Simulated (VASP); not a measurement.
# Tl2CdSnTe4 (I-42m) in VASP: single point with r2SCAN

Aim: the single point of Tl2CdSnTe4 with r2SCAN.

Program: VASP 6.6.1. These are calculated values, not measurements. Logs are shortened: lines on timing, memory, paths and dates and some standing lists are left out, and cuts for length are marked.

## (1) The cell of the first run

The structure is tetragonal, space group I-42m (No. 121). Conventional cell: a = 8.638 Å, b = 8.638 Å, c = 7.290 Å, α = 90.00°, β = 90.00°, γ = 90.00°. Within 4.8 Å of Tl (site symmetry 222) lie 8 Te at 3.63 to 3.70 Å and 2 Tl at 3.65 Å and 2 Cd at 4.32 Å and 2 Sn at 4.32 Å. Cd (site symmetry -42m) has 4 Te at 2.88 Å and 2 Sn at 3.65 Å within 3.8 Å. Sn (site symmetry -42m) has 4 Te at 2.78 Å and 2 Cd at 3.65 Å within 3.7 Å. Te (site symmetry m) has 1 Sn at 2.78 Å and 1 Cd at 2.88 Å and 4 Tl at 3.63 to 3.70 Å within 3.8 Å.

## (2) Single point, r2SCAN

File POSCAR:

```
Tl2CdSnTe4
1.0
   -4.3189410400      4.3189410400      3.6452412900
    4.3189410400     -4.3189410400      3.6452412900
    4.3189410400      4.3189410400     -3.6452412900
Tl Cd Sn Te
2 1 1 4
Direct
    0.5000000000      0.0000000000      0.5000000000
    0.0000000000      0.5000000000      0.5000000000
    0.5000000000      0.5000000000      0.0000000000
    0.0000000000      0.0000000000      0.0000000000
    0.4169207200      0.4169207200      0.3551817800
    0.5830792800      0.9382610600      0.0000000000
    0.0617389400      0.0617389400      0.6448182200
    0.9382610600      0.5830792800      0.0000000000
```

File INCAR.step1:

```
ALGO = Normal
EDIFF = 1E-4
ENCUT = 520
GGA = PE
ISMEAR = -1
LASPH = True
LCHARG = False
LREAL = False
LWAVE = True
NBANDS = 48
NELM = 100
PREC = Accurate
SIGMA = 0.02
```

File INCAR.step2:

```
ALGO = Normal
EDIFF = 1E-7
ENCUT = 520
ISIF = 2
ISMEAR = -1
ISTART = 1
LASPH = True
LCHARG = False
LMIXTAU = True
LREAL = False
LWAVE = False
METAGGA = R2SCAN
NBANDS = 48
NELM = 100
PREC = Accurate
SIGMA = 0.02
```

File KPOINTS:

```
k-points
0
Gamma
  6 6 6
```

Potentials or basis: VASP PAW PBE potentials, release 64 (Tl_d, Cd, Sn_d, Te).

The run is started by

```
$ cat potpaw_PBE.64/Tl_d/POTCAR potpaw_PBE.64/Cd/POTCAR potpaw_PBE.64/Sn_d/POTCAR potpaw_PBE.64/Te/POTCAR > POTCAR
$ cp INCAR.step1 INCAR
$ mpirun -np 1 vasp_std > vasp.out
$ cp INCAR.step2 INCAR
$ mpirun -np 1 vasp_std > vasp.out
```

OUTCAR:

```text
EDIFF = 1E-7
   ENCUT = 520
   ISIF = 2
   ISMEAR = -1
   ISTART = 1
   LASPH = True
   LREAL = False
   METAGGA = R2SCAN
   NELM = 100
   PREC = Accurate

 ion  position               nearest neighbor table
   1  0.500  0.000  0.500-   5 3.63   6 3.63   7 3.63   8 3.63   2 3.65   2 3.65   6 3.70   5 3.70
                             8 3.70   7 3.70
   2  0.000  0.500  0.500-   5 3.63   8 3.63   7 3.63   6 3.63   1 3.65   1 3.65   8 3.70   7 3.70
                             5 3.70   6 3.70
   3  0.500  0.500  0.000-   5 2.88   6 2.88   7 2.88   8 2.88   4 3.65   4 3.65
   4  0.000  0.000  0.000-   5 2.78   6 2.78   7 2.78   8 2.78   3 3.65   3 3.65
   5  0.417  0.417  0.355-   4 2.78   3 2.88   1 3.63   2 3.63   2 3.70   1 3.70
   6  0.583  0.938  0.000-   4 2.78   3 2.88   1 3.63   2 3.63   1 3.70   2 3.70
   7  0.062  0.062  0.645-   4 2.78   3 2.88   2 3.63   1 3.63   1 3.70   2 3.70
   8  0.938  0.583  0.000-   4 2.78   3 2.88   2 3.63   1 3.63   2 3.70   1 3.70

  LATTYP: Found a body centered tetragonal cell.
 ALAT       =     8.6378820800
 C/A-ratio  =     0.8440127467

  Lattice vectors:

 A1 = (  -4.3189410400,   4.3189410400,   3.6452412900)
 A2 = (   4.3189410400,  -4.3189410400,   3.6452412900)
 A3 = (   4.3189410400,   4.3189410400,  -3.6452412900)

Analysis of symmetry for initial positions (statically):
=====================================================================
 Subroutine PRICEL returns:
 Original cell was already a primitive cell.

 Routine SETGRP: Setting up the symmetry group for a
 body centered tetragonal supercell.

 Subroutine GETGRP returns: Found  8 space group operations
 (whereof  8 operations were pure point group operations)
 out of a pool of 16 trial point group operations.

The static configuration has the point symmetry D_2d.

Analysis of symmetry for dynamics (positions and initial velocities):
=====================================================================
 Subroutine PRICEL returns:
 Original cell was already a primitive cell.

 Routine SETGRP: Setting up the symmetry group for a
 body centered tetragonal supercell.

 Subroutine GETGRP returns: Found  8 space group operations
 (whereof  8 operations were pure point group operations)
 out of a pool of 16 trial point group operations.

The dynamic configuration has the point symmetry D_2d.

 Subroutine INISYM returns: Found  8 space group operations
 (whereof  8 operations are pure point group operations),
 and found     1 'primitive' translations
[... 112 lines left out ...]
   NFREE  =      0    steps in history (QN), initial steepest desc. (CG)
   ISIF   =      2    stress and relaxation
   ISYM   =      2    0-nonsym 1-usesym 2-fastsym
   POTIM  = 0.5000    time-step for ionic-motion
   TEBEG  =    0.0;   TEEND  =   0.0 temperature during run
   PSTRESS=    0.0 pullay stress
   NELECT =      76.0000    total number of electrons
   NUPDOWN=      -1.0000    fix difference up-down
   EMIN   =  10.00;   EMAX   =-10.00  energy-range for DOS
   EFERMI =   0.00;   METHOD = LEGACY
   ISMEAR =    -1;   SIGMA  =   0.02  broadening in eV -4-tet -1-fermi 0-gaus
   EFERMI_NEDOS =   21; number of points for ismear=-14 and -15
   IALGO  =     38    algorithm
   IMIX   =      4    mixing-type and parameters
     AMIX     =   0.40;   BMIX     =  1.00
     AMIX_MAG =   1.60;   BMIX_MAG =  1.00
  volume/ion in A,a.u.               =      34.00       229.43
  Fermi-wavevector in a.u.,A,eV,Ry     =   1.070284  2.022544 15.585584  1.145508
  Thomas-Fermi vector in A             =   2.205989
   LORBIT       =      0    0 simple, 1 ext, 2 COOP (PROOUT), +10 PAW based schemes
   METAGGA = R2SCAN    functional components
   LHFCALC =     F    Hartree Fock is set to
   AEXX    =    0.0000 exact exchange contribution
   IVDW    =     0    specifies the selected vdW correction
   LEPSILON=     F    determine dielectric tensor
   LRPA    =     F    only Hartree local field effects (RPA)
 non-spin polarized calculation
  energy-cutoff  :      520.00
  volume of cell :      271.98
 maximum number of plane-waves:      7346
 NGX is ok and might be reduce to    54
   NGX = 27   NGY = 27   NGZ = 27

 number of electron      76.0000011 magnetization

 Free energy of the ion-electron system (eV)
  ---------------------------------------------------
  ext. energy  EPLUGINS =         0.00000000
  ---------------------------------------------------
  free energy    TOTEN  =      -256.02284157 eV

  energy without entropy =     -256.02284157  energy(sigma->0) =     -256.02284157

 E-fermi :   4.6224     XC(G=0):  -9.5016

 val. band max:        4.1837699569   @ k =   0.5000   0.5000   0.5000
 cond. band min:       5.0178987816   @ k =   0.3333   0.3333   0.1667
 fundamental gap:      0.8341288247
 Fermi energy:         4.6224263735

 k-point     1 :       0.0000    0.0000    0.0000
  band No.  band energies     occupation
      1     -18.1783      2.00000
      2     -18.1783      2.00000
      3     -18.1646      2.00000
      4     -18.1313      2.00000
      5     -18.1206      2.00000
      6      -7.8662      2.00000
[... 1213 lines left out ...]
     47       8.5374      0.00000
     48       9.2701      0.00000

 [... further k-points ...]

------------------------ aborting loop because EDIFF is reached ----------------------------------------

  FORCE on cell =-STRESS in cart. coord.  units (eV):
  Direction    XX          YY          ZZ          XY          YZ          ZX
  --------------------------------------------------------------------------------------
  -------------------------------------------------------------------------------------
  Total        0.0437049      0.0437049      0.0205015      0.0000000      0.0000000      0.0000000
  in kB        0.2574540      0.2574540      0.1207689      0.0000000      0.0000000      0.0000000
  external PRESSURE =       0.2118923 kB  Pullay stress =       0.0000000 kB

 VOLUME and BASIS-vectors are now :
 -----------------------------------------------------------------------------
  energy-cutoff  :      520.00
  volume of cell :      271.98
      direct lattice vectors                 reciprocal lattice vectors
    -4.318941040  4.318941040  3.645241290     0.000000000  0.115769119  0.137165131
     4.318941040 -4.318941040  3.645241290     0.115769119  0.000000000  0.137165131
     4.318941040  4.318941040 -3.645241290     0.115769119  0.115769119  0.000000000

 POSITION                                       TOTAL-FORCE (eV/Angst)
 -----------------------------------------------------------------------------------
      0.00000      4.31894      0.00000        -0.000000      0.000000      0.000000
      4.31894      0.00000      0.00000        -0.000000      0.000000      0.000000
      0.00000      0.00000      3.64524        -0.000000      0.000000      0.000000
      0.00000      0.00000      0.00000        -0.000000      0.000000      0.000000
      1.53401      1.53401      1.74483         0.012296      0.012296      0.002872
      1.53401     -1.53401      5.54565         0.012296     -0.012296     -0.002872
      2.78493      2.78493     -1.90041        -0.012296     -0.012296      0.002872
     -1.53401      1.53401      5.54565        -0.012296      0.012296     -0.002872
 -----------------------------------------------------------------------------------
    total drift:                                0.000058      0.000058      0.000081

  FREE ENERGIE OF THE ION-ELECTRON SYSTEM (eV)
  ---------------------------------------------------
  free  energy   TOTEN  =      -256.0228415711 eV

  energy  without entropy=     -256.0228415710  energy(sigma->0) =     -256.02284157
```

OUTCAR.step1:

```text
EDIFF = 1E-4
   ENCUT = 520
   GGA = PE
   ISMEAR = -1
   LASPH = True
   LREAL = False
[... 1470 lines left out ...]
      1.53401     -1.53401      5.54565         0.161673     -0.161673     -0.062638
      2.78493      2.78493     -1.90041        -0.161673     -0.161673      0.062638
     -1.53401      1.53401      5.54565        -0.161673      0.161673     -0.062638
 -----------------------------------------------------------------------------------
    total drift:                                0.000002      0.000002      0.000002

  FREE ENERGIE OF THE ION-ELECTRON SYSTEM (eV)
  ---------------------------------------------------
  free  energy   TOTEN  =       -24.0671174954 eV

  energy  without entropy=      -24.0671174842  energy(sigma->0) =      -24.06711749
```

Run time: 60 min. Hardware: 1 thread of Intel Xeon 8259CL, shared host; peak memory 0.72 GiB.

What came out:

```
Free energy            : -256.0228 eV
Pressure               : 0.0 GPa
Largest force          : 0.018 eV/Å
Band gap on the k mesh : 0.83 eV (least direct gap 1.05 eV)
```

Forces in eV/Å, atoms in the order of the input:
```
Tl   0.000  0.000  0.000
Tl   0.000  0.000  0.000
Cd   0.000  0.000  0.000
Sn   0.000  0.000  0.000
Te   0.012  0.012  0.003
Te   0.012 -0.012 -0.003
Te  -0.012 -0.012  0.003
Te  -0.012  0.012 -0.003
```

Caveat: the PAW data sets were made with another functional, which shifts forces and pressure a little; spin-orbit coupling is left out, which moves the levels of the heavy elements. A k mesh can miss the band edges.
